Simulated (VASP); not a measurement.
# Cu2O: band edges, masses and strain, part 2 of 8

Aim: the gap of Cu2O, the masses at its band edges and their response to strain. The start is a cell from a database of measured crystal structures.

VASP 6.6.1, plane waves and PAW; the level of theory is named at each step.

So far, least gap on mesh and path (eV): step 3 (bands on a dense mesh) 0.491.

The database entry behind the starting cell differs from later determinations by our own check (0.1 to 0.3 % short, probably kX units), so it need not match the best structure at ambient conditions.

## 4. Effective masses

Level of this step: PBEsol; plane waves and PAW (Cu, O) (VASP).

Masses follow from the curvature at each edge; two step lengths test the parabola and the numerical noise.

INCAR reads:

```
SYSTEM = Cu2O
PREC = Accurate
ENCUT = 520
EDIFF = 1E-08
NELM = 100
ISMEAR = 0
SIGMA = 0.02
LREAL = .FALSE.
ALGO = Normal
GGA = PS
NBANDS = 34
LORBIT = 11
LWAVE = .FALSE.
LCHARG = .FALSE.
KPAR = 4
```

POSCAR reads:

```
Cu2O
1.0
    4.2600000000      0.0000000000      0.0000000000
    0.0000000000      4.2600000000      0.0000000000
    0.0000000000      0.0000000000      4.2600000000
Cu O
4 2
Direct
    0.2500000000      0.2500000000      0.2500000000
    0.2500000000      0.7500000000      0.7500000000
    0.7500000000      0.7500000000      0.2500000000
    0.7500000000      0.2500000000      0.7500000000
    0.0000000000      0.0000000000      0.0000000000
    0.5000000000      0.5000000000      0.5000000000
```

KPOINTS reads:

```
Automatic mesh
0
Gamma
6 6 6
0 0 0
```

KPOINTS_OPT reads:

```
points round the band edges
26
Reciprocal
  0.0000000000   0.0000000000   0.0000000000 1
  0.0000000000   0.0000000000   0.0000000000 1
 -0.0054240005   0.0000000000   0.0000000000 1
  0.0054240005   0.0000000000   0.0000000000 1
  0.0000000000  -0.0054240005   0.0000000000 1
  0.0000000000   0.0054240005   0.0000000000 1
  0.0000000000   0.0000000000  -0.0054240005 1
  0.0000000000   0.0000000000   0.0054240005 1
 -0.0203400017   0.0000000000   0.0000000000 1
  0.0203400017   0.0000000000   0.0000000000 1
  0.0000000000  -0.0203400017   0.0000000000 1
  0.0000000000   0.0203400017   0.0000000000 1
  0.0000000000   0.0000000000  -0.0203400017 1
  0.0000000000   0.0000000000   0.0203400017 1
 -0.0054240005   0.0000000000   0.0000000000 1
  0.0054240005   0.0000000000   0.0000000000 1
  0.0000000000  -0.0054240005   0.0000000000 1
  0.0000000000   0.0054240005   0.0000000000 1
  0.0000000000   0.0000000000  -0.0054240005 1
  0.0000000000   0.0000000000   0.0054240005 1
 -0.0203400017   0.0000000000   0.0000000000 1
  0.0203400017   0.0000000000   0.0000000000 1
  0.0000000000  -0.0203400017   0.0000000000 1
  0.0000000000   0.0203400017   0.0000000000 1
  0.0000000000   0.0000000000  -0.0203400017 1
  0.0000000000   0.0000000000   0.0203400017 1
```

PAW data sets: Cu and O (PBE family, release 64).

Launch:

```bash
> mpirun -np 4 vasp_std
```

Log:

```text
[... set-up lines as in an earlier step ...]
 entering main loop
       N       E                     dE             d eps       ncg     rms          rms(c)
[... 13 cycles as in an earlier step ...]
DAV:  14    -0.299315510671E+02    0.35365E-05   -0.22607E-05  1904   0.104E-01    0.433E-03
DAV:  15    -0.299315508526E+02    0.21455E-06   -0.13212E-06  2054   0.165E-02    0.240E-03
DAV:  16    -0.299315508311E+02    0.21417E-07   -0.48070E-07  1836   0.516E-03    0.299E-04
DAV:  17    -0.299315508410E+02   -0.98526E-08   -0.40343E-08  1192   0.208E-03
   1 F= -.29931551E+02 E0= -.29931551E+02  d E =-.804049E-11
 Start KPOINTS_OPT (optional k-point list driver)
k-point batch [1-20\26]
       N       E                     dE             ncg
DAV:   1     0.110747628850E+05    0.84294E+04     1360
DAV:   2     0.215059532230E+04   -0.89242E+04     1376
DAV:   3     0.653809733053E+03   -0.14968E+04     1980
DAV:   4     0.549727705816E+03   -0.10408E+03     2052
DAV:   5     0.548764395285E+03   -0.96331E+00     2064
DAV:   6     0.548757740400E+03   -0.66549E-02     2072
DAV:   7     0.548757627024E+03   -0.11338E-03     2120
DAV:   8     0.548757622908E+03   -0.41159E-05     2072
DAV:   9     0.548757622693E+03   -0.21542E-06     1392
DAV:  10     0.548757622679E+03   -0.13621E-07     1344
DAV:  11     0.548757622679E+03   -0.18758E-09     1280
k-point batch [21-26\26]
       N       E                     dE             ncg
DAV:   1     0.513697843693E+04    0.25824E+04      408
DAV:   2     0.245008567816E+04   -0.26869E+04      424
DAV:   3     0.201762176648E+04   -0.43246E+03      564
DAV:   4     0.198485061788E+04   -0.32771E+02      632
DAV:   5     0.198456124126E+04   -0.28938E+00      608
DAV:   6     0.198455947269E+04   -0.17686E-02      616
DAV:   7     0.198455944809E+04   -0.24598E-04      616
DAV:   8     0.198455944740E+04   -0.68545E-06      592
DAV:   9     0.198455944737E+04   -0.32549E-07      416
DAV:  10     0.198455944737E+04   -0.31514E-08      392
```

The job ended after 17 s (4 MPI ranks of AMD EPYC 9R45, shared host; peak memory 0.79 GiB).

Parts of OUTCAR (step 4):

```text
 Found     20 irreducible k-points:

   NELECT =      56.0000    total number of electrons

 E-fermi :   4.6916

 k-point     1 :       0.0000    0.0000    0.0000
  band No.  band energies     occupation
    ...
     24       3.0397      2.00000
     25       3.0397      2.00000
     26       4.6097      2.00000
     27       4.6097      2.00000
     28       4.6097      2.00000
     29       5.1007      0.00000
     30       5.7864      0.00000
     31       5.7864      0.00000
     32      12.5047      0.00000
     33      12.5047      0.00000
    ...

 k-point     2 :       0.1667    0.0000    0.0000
  band No.  band energies     occupation
    ...
     24       3.0188      2.00000
     25       3.0188      2.00000
     26       3.7377      2.00000
     27       4.5407      2.00000
     28       4.5407      2.00000
     29       5.3439      0.00000
     30       6.2257      0.00000
     31       6.7156      0.00000
     32      12.0272      0.00000
     33      12.3733      0.00000
    ...

  Total       -1.1527469     -1.1527469     -1.1527469      0.0000000      0.0000000      0.0000000
  in kB      -23.8899770    -23.8899770    -23.8899770      0.0000000      0.0000000      0.0000000
  external PRESSURE =     -23.8899770 kB  Pullay stress =       0.0000000 kB

 POSITION                                       TOTAL-FORCE (eV/Angst)
 -----------------------------------------------------------------------------------
      1.06500      1.06500      1.06500         0.000000     -0.000000      0.000000
      1.06500      3.19500      3.19500        -0.000000     -0.000000     -0.000000
      3.19500      3.19500      1.06500         0.000000     -0.000000      0.000000
      3.19500      1.06500      3.19500        -0.000000      0.000000     -0.000000
      0.00000      0.00000      0.00000         0.000000      0.000000      0.000000
      2.13000      2.13000      2.13000         0.000000      0.000000      0.000000
 -----------------------------------------------------------------------------------
    total drift:                               -0.000000      0.000000      0.000000

  FREE ENERGIE OF THE ION-ELECTRON SYSTEM (eV)
  ---------------------------------------------------
  free  energy   TOTEN  =       -29.9315508410 eV

  energy  without entropy=      -29.9315508410  energy(sigma->0) =      -29.93155084

 total charge
# of ion       s       p       d       tot
------------------------------------------
    1        0.428   0.331   9.222   9.980
    2        0.428   0.331   9.222   9.980
    3        0.428   0.331   9.222   9.980
    4        0.428   0.331   9.222   9.980
    5        1.538   3.465   0.000   5.004
    6        1.538   3.465   0.000   5.004
--------------------------------------------------
tot          4.787   8.253  36.887  49.928

[... 9 parts as in an earlier step ...]

[... 5 further parts left out ...]
```

Numbers from this step:

```
SCF cycles           : 17
bands                : 34
irreducible k-points : 20
Fermi energy         : 4.692 eV
pressure             : -2.389 GPa
```

Central differences; holes have negative curvature. Effective masses along the Cartesian axes:

```
edge  band from the gap  direction  step (Å⁻¹)  mass (electron masses)
 VBM                 -1          x       0.008                  -3.282
 VBM                 -2          x       0.008                  -3.282
 VBM                 -3          x       0.008                 -0.1332
 VBM                 -1          y       0.008                  -3.282
 VBM                 -2          y       0.008                  -3.282
 VBM                 -3          y       0.008                 -0.1332
 VBM                 -1          z       0.008                  -3.282
 VBM                 -2          z       0.008                  -3.282
 VBM                 -3          z       0.008                 -0.1332
 VBM                 -1          x        0.03                  -3.283
 VBM                 -2          x        0.03                  -3.283
 VBM                 -3          x        0.03                 -0.1362
 VBM                 -1          y        0.03                  -3.283
 VBM                 -2          y        0.03                  -3.283
 VBM                 -3          y        0.03                 -0.1362
 VBM                 -1          z        0.03                  -3.283
 VBM                 -2          z        0.03                  -3.283
 VBM                 -3          z        0.03                 -0.1362
 CBM                  1          x       0.008                  0.9309
 CBM                  1          y       0.008                  0.9309
 CBM                  1          z       0.008                  0.9309
 CBM                  1          x        0.03                    0.93
 CBM                  1          y        0.03                    0.93
 CBM                  1          z        0.03                    0.93
```

The run ends at a pressure of -2.39 GPa.

[end of part 2 of 8]

[Lines on the potential files, build, host, timing and source positions are cut from VASP's logs without a mark.]

[Logs are printed without paths, hosts, clocks, repeated set-up lines and the standing remarks that a program may print on its own settings, such as how far it seeks lower states.]

[Hosts, paths, dates, database ids (printed as entryN), source tags and the programs' standing remarks are cut or masked in the printed files.]

[In band tables of VASP the shares of atoms and orbitals are scaled to a sum of 1 inside the atoms' spheres.]
